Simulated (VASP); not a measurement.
# The (0 1 0) face of Cs2HgSe2 in VASP, part 2 of 2

Wanted: how the (0 1 0) face of Cs2HgSe2 relaxes, and what it costs to take an electron out. The start is a cell from a database of measured crystal structures.

VASP 6.6.1, plane waves and PAW; the level of theory is named at each step.

So far. Step 3 (Surface relaxation): The run ended after 32 ionic steps, 0.070 eV below its first step, once the forces on the free atoms met EDIFFG = -0.03. Step 4 (Vacuum level and density of states): The vacuum level lies 3.53 eV above the highest filled level at the upper face; the two faces differ by 0.18 eV, the step that the slab's dipole of 0.039 e·Å makes.

## (5) Tunnelling image, filled states within 0.5 eV

A partial density over this window, at constant height above the top atom, is the Tersoff-Hamann picture of a tunnelling image.

INCAR

```
SYSTEM = Cs2HgSe2
PREC = Normal
ENCUT = 300
EDIFF = 1E-05
NELM = 120
ISMEAR = 0
SIGMA = 0.05
LREAL = Auto
ALGO = Normal
METAGGA = R2SCAN
LUSE_VDW = .TRUE.
IVDW_NL = 2
BPARAM = 11.95
CPARAM = 0.0093
LASPH = .TRUE.
NBANDS = 128
LWAVE = .FALSE.
LCHARG = .FALSE.
ISTART = 1
LPARD = .TRUE.
NBMOD = -2
EINT = -1.507 -0.987
LSEPB = .FALSE.
LSEPK = .FALSE.
```

POSCAR

```
Cs2HgSe2
1.0
    4.7112000000      0.0000000000      0.0000000000
    0.0000000000      8.1849000000      0.0000000000
    0.0000000000      0.0000000000     33.9433141560
Cs Se Hg
8 8 4
Direct
    0.5000000000      0.8922200000      0.2209566200
    0.5000000000      0.1077800000      0.3225381600
    0.5000000000      0.6077800000      0.3731250300
    0.5000000000      0.3922200000      0.4747065700
    0.5000000000      0.8965966956      0.5251725927
    0.5000000000      0.1102488318      0.6291457783
    0.5000000000      0.6058589568      0.6751206775
    0.5000000000      0.4088531329      0.7785658300
    0.0000000000      0.2302500000      0.2430027800
    0.0000000000      0.7697500000      0.3004920000
    0.0000000000      0.2697500000      0.3951711900
    0.0000000000      0.7302500000      0.4526604100
    0.0000000000      0.2284705180      0.5485490930
    0.0000000000      0.7782893681      0.6035786360
    0.0000000000      0.2710366222      0.7045989222
    0.0000000000      0.7131532014      0.7546318824
    0.0000000000      0.5000000000      0.2717473900
    0.0000000000      0.0000000000      0.4239158000
    0.0000000000      0.5041824179      0.5755314526
    0.0000000000      0.9902069658      0.7296289527
```

KPOINTS

```
Automatic mesh
0
Gamma
3 2 1
0 0 0
```

Potentials, in the order of the species: Cs_sv, Se and Hg (PBE family, release 64).

The WAVECAR or CHGCAR of an earlier step is read.

The run is started by

```
$ mpirun -np 4 vasp_std
```

Elapsed: 2.2 s, on 4 MPI ranks of Intel Xeon 6975P-C (Granite Rapids), shared host; 6.9 s of CPU time.

Local density of states in the window along a and b. Constant height, 2.5 Å above the top atom.

Ten even steps from '_' (0.08 × 1e-4 e/Å³) to '@' (6.46 × 1e-4 e/Å³), each cell a mean:
```
::::::..............____________________..............::::::
--------::::::::............______..........::::::::--------
++++========----::::::..................::::::----======++++
####****++++====----::::::..........::::::----==++++******##
%%%%%%####****++==----::::::::::::::::----====++****##%%%%%%
@@@@@@%%%%##**++++==----::::::::::::::----==++**####%%@@@@@@
@@@@@@%%%%##**++++==----::::::::::::::----==++**####%%@@@@@@
%%%%%%####****++==----::::::::..::::::----====++****##%%%%%%
********++++====----::::::..........::::::----==++++++******
==========------::::::..................::::::----==========
------::::::::::............______............::::::::------
..................________________________..................
......__________________________________________________....
____________________________________________________________
____________________________________________________________
____________________________________________________________
____________________________________________________________
____________________________________________________________
____________________________________________________________
____________________________________________________________
____________________________________________________________
............______________________________________..........
```
Columns: along a (fractional) from 0 to 0.975; rows upwards: along b (fractional) from 0 to 0.986.

Partial charge density in the cb plane at fractional x = 0.000, with atoms of Se and Hg within 0.2 Å of it. It is the smooth field of the valence electrons, not physical close to the nuclei.

Ten even steps from '0' (-0.17 Å⁻³) to '9' (0.31 Å⁻³), each cell a mean:
```
33333333333333333333333333333333333334443333
33333333333333333333333333333333333334433333
33333333333333333333333344333333333333333343
33333333333333333333333455334333333333333454
33333333333333333333333454234433333333443455
33333333333333333333333444345443333334552255
33333333333333333333333333344433333334563344
33333333333333333333333333334333333334554333
33333333333333333333333433333333333333444333
33333333333333333333333444333333333333333333
33333333333333333333334444333333333333333333
33333333333333333333334444333333333333333333
33333333333333333334333443333333333334333333
33333333333333333444443333333333333444433333
33333333333333333457643333333333443356543333
33333333333333334579734554333334454246543333
33333333333333334579406864333334565235443333
33333333333333334466328964433334455433333333
33333333333333333444458754333333444333333333
33333333333333333333345544333333333333333333
33333333333333333333334433333333333334443333
33333333333333333333333333333333333344443333
```
Columns run along c (16.0 Å, from fractional 0.02 to 0.49 of the cell), rows up along b (8.2 Å). Atoms in or near the plane, at fractional coordinates: Se at (0.24, 0.23), Se at (0.30, 0.77), Se at (0.40, 0.27), Se at (0.45, 0.73), Hg at (0.27, 0.50), Hg at (0.42, 0.00).

Shared out to the nearest atoms, the partial charge density (by size) has 87 % on Se; its largest share on one atom is 24 % (Se16), and it takes 7 of the 20 atoms to pass 80 %.

Between its 5th and 95th percentile the partial density varies by a factor of 46, which sets the contrast of the image.

## (6) Tunnelling image, empty states within 0.5 eV

Edit INCAR of step 5 so:

```diff
@@ -21,3 +21,3 @@
 NBMOD = -2
-EINT = -1.507 -0.987
+EINT = 1.022 1.542
 LSEPB = .FALSE.
```

POSCAR is that of step 5.

KPOINTS is that of step 5.

The WAVECAR or CHGCAR of an earlier step is read.

The run is started by

```
$ mpirun -np 4 vasp_std
```

Elapsed: 2.2 s, on 4 MPI ranks; 6.8 s of CPU time.

Local density of states in the window along a and b. Constant height, 2.5 Å above the top atom.

Values in units of 1e-4 e/Å³, 12 rows by 16 columns, each cell a mean:
```
2.0 2.0 2.0 2.0 2.0 2.0 2.0 2.0 2.0 2.0 2.0 2.0 2.0 2.0 2.0 2.0
1.5 1.5 1.5 1.5 1.6 1.6 1.6 1.6 1.6 1.6 1.6 1.6 1.6 1.5 1.5 1.5
1.7 1.7 1.7 1.6 1.6 1.6 1.6 1.6 1.6 1.6 1.6 1.6 1.6 1.6 1.7 1.7
2.5 2.5 2.4 2.3 2.1 2.0 1.9 1.9 1.9 1.9 2.0 2.1 2.2 2.3 2.4 2.5
3.9 3.8 3.7 3.4 3.1 2.8 2.5 2.4 2.3 2.4 2.7 2.9 3.3 3.6 3.8 3.9
5.7 5.5 5.1 4.6 4.0 3.5 3.0 2.7 2.7 2.9 3.3 3.8 4.4 4.9 5.4 5.6
6.9 6.7 6.2 5.5 4.8 4.0 3.4 3.1 3.0 3.3 3.8 4.5 5.2 5.9 6.5 6.9
7.3 7.0 6.6 6.0 5.3 4.7 4.1 3.8 3.8 4.0 4.5 5.1 5.8 6.4 6.9 7.2
6.7 6.6 6.3 6.0 5.5 5.1 4.8 4.6 4.5 4.7 5.0 5.4 5.8 6.2 6.5 6.7
5.6 5.6 5.4 5.2 5.0 4.8 4.6 4.6 4.5 4.6 4.7 4.9 5.1 5.3 5.5 5.6
4.2 4.2 4.2 4.1 4.0 3.9 3.8 3.8 3.8 3.8 3.9 4.0 4.0 4.1 4.2 4.2
2.9 2.9 2.9 2.9 2.9 2.9 2.9 2.9 2.9 2.9 2.9 2.9 2.9 2.9 2.9 2.9
```
Columns: along a (fractional) from 0 to 0.975; rows upwards: along b (fractional) from 0 to 0.986.

Partial charge density in the cb plane at fractional x = 0.000, with atoms of Se and Hg within 0.2 Å of it. It is the smooth field of the valence electrons, not physical close to the nuclei.

Ten even steps from '0' (-0.29 × 1e-2 Å⁻³) to '9' (3.38 × 1e-2 Å⁻³), each cell a mean:
```
00000000000001111111221111111111111111147421
00000000000001111111211111111221111111149510
00000000000001111111111100111222111111122111
00000000000001111111111001210222111110001344
00000000000001111111111012420121111100013565
00000000000001111111111012552111111000013311
00000000000001111111111101343210000000011100
00000000000000111111111111111100000000001123
00000000000000011111111113410000001111111233
00000000000000011111111114731000111111111122
00000000000000000111111123311111111111111111
00000000000000000000111245211111112221111111
00000000000000000000001256211111122222111111
00000000000000000000011112111111123332110000
00000000000000000000123311000111122320111000
00000000000000000000124432100011112100331000
00000000000000000000111232100000111124741001
00000000000000000011110011000000001246521011
00000000000000001111111110000000000122111111
00000000000000011111222111000000000001363112
00000000000000111111222111111111100012794112
00000000000000111111221111111111111111353111
```
Columns run along c (16.0 Å, from fractional 0.00 to 0.47 of the cell), rows up along b (8.2 Å). Atoms in or near the plane, at fractional coordinates: Se at (0.24, 0.23), Se at (0.30, 0.77), Se at (0.40, 0.27), Se at (0.45, 0.73), Hg at (0.27, 0.50), Hg at (0.42, 0.00).

Shared out to the nearest atoms, the partial charge density (by size) has 45 % on Se; its largest share on one atom is 14 % (Hg19), and it takes 13 of the 20 atoms to pass 80 %.

Between its 5th and 95th percentile the partial density varies by a factor of 4.3, which sets the contrast of the image.

## (7) Putting the energies together

This step: slab, r2SCAN + rVV10; plane waves and PAW (VASP 6.6.1).

This step runs nothing: it gathers the runs above.

This step gave:

| Quantity | Value |
| --- | --- |
| surface energy, as cut | 0.3270 J/m² |
| relaxation gain | 0.02892 J/m² |
| surface energy, relaxed | 0.2981 J/m² |
| ionisation potential at the upper face | 3.525 eV |

The surface energy as cut is the slab's energy at the first step, less 20 times the bulk energy an atom (-26.3369 eV), over twice the area of 38.56 Å².

## (8) Slab, other settings

This step: r2SCAN with rVV10; plane waves and PAW (Cs_sv, Se, Hg) (VASP 6.6.1).

The run is repeated with some settings moved, to see what they change.

INCAR

```
SYSTEM = Cs2HgSe2
PREC = Normal
ENCUT = 600
EDIFF = 1E-08
NELM = 120
ISMEAR = 0
SIGMA = 0.05
LREAL = Auto
ALGO = Normal
METAGGA = R2SCAN
LUSE_VDW = .TRUE.
IVDW_NL = 2
BPARAM = 11.95
CPARAM = 0.0093
LASPH = .TRUE.
NBANDS = 104
LORBIT = 11
LWAVE = .FALSE.
LCHARG = .FALSE.
NCORE = 4
IDIPOL = 3
LDIPOL = .TRUE.
DIPOL = 0.5 0.5 0.5
LVHAR = .TRUE.
LVACPOTAV = .TRUE.
```

POSCAR

```
Cs2HgSe2
1.0
    4.7112000000      0.0000000000      0.0000000000
    0.0000000000      8.1849000000      0.0000000000
    0.0000000000      0.0000000000     33.9433141560
Cs Se Hg
8 8 4
Selective dynamics
Direct
    0.5000000000      0.8922200000      0.2209566200  F F F
    0.5000000000      0.1077800000      0.3225381600  F F F
    0.5000000000      0.6077800000      0.3731250300  F F F
    0.5000000000      0.3922200000      0.4747065700  F F F
    0.5000000000      0.8965966956      0.5251725927  T T T
    0.5000000000      0.1102488318      0.6291457783  T T T
    0.5000000000      0.6058589568      0.6751206775  T T T
    0.5000000000      0.4088531329      0.7785658300  T T T
    0.0000000000      0.2302500000      0.2430027800  F F F
    0.0000000000      0.7697500000      0.3004920000  F F F
    0.0000000000      0.2697500000      0.3951711900  F F F
    0.0000000000      0.7302500000      0.4526604100  F F F
    0.0000000000      0.2284705180      0.5485490930  T T T
    0.0000000000      0.7782893681      0.6035786360  T T T
    0.0000000000      0.2710366222      0.7045989222  T T T
    0.0000000000      0.7131532014      0.7546318824  T T T
    0.0000000000      0.5000000000      0.2717473900  F F F
    0.0000000000      0.0000000000      0.4239158000  F F F
    0.0000000000      0.5041824179      0.5755314526  T T T
    0.0000000000      0.9902069658      0.7296289527  T T T
```

KPOINTS

```
Automatic mesh
0
Gamma
4 2 1
0 0 0
```

The run is started by

```
$ mpirun -np 4 vasp_std
```

It took 16 min on 4 MPI ranks; peak memory 2.7 GiB.

The run was stopped at its time limit, so it gives no result of its own.

## (9) Results

| Property | Result |
| --- | --- |
| surface energy, relaxed | 0.298 J/m² |
| surface energy, as cut | 0.327 J/m² |
| ionisation potential of the slab | 3.53 eV |

The ionisation potential is 3.53 eV at the upper face and 3.34 eV at the lower, which was held as cut. The surface costs 0.30 J/m². Relaxing the upper layers lowers the surface energy from 0.33 to 0.30 J/m². The value as cut is the mean over both faces, and the gain of the relaxation is booked to the faces that were free. The atom that ends on top (Cs) moved inwards by 0.02 Å. Semilocal band edges put the ionisation potential too low and the gap too small. Spin-orbit coupling is left out, which matters for the heavy elements here. The cell in the plane was kept as given and was not relaxed here. The slab has a gap, so the level below the vacuum is counted from the highest filled level.

[Lines on the potential files, build, host, timing and source positions are cut from VASP's logs without a mark.]

[Logs are printed without paths, hosts, clocks, repeated set-up lines and the standing remarks that a program may print on its own settings, such as how far it seeks lower states.]

[Hosts, paths, dates, database ids (printed as entryN), source tags and the programs' standing remarks are cut or masked in the printed files.]

[In band tables of VASP the shares of atoms and orbitals are scaled to a sum of 1 inside the atoms' spheres.]

[Runs that stopped without an error message from VASP are left out.]
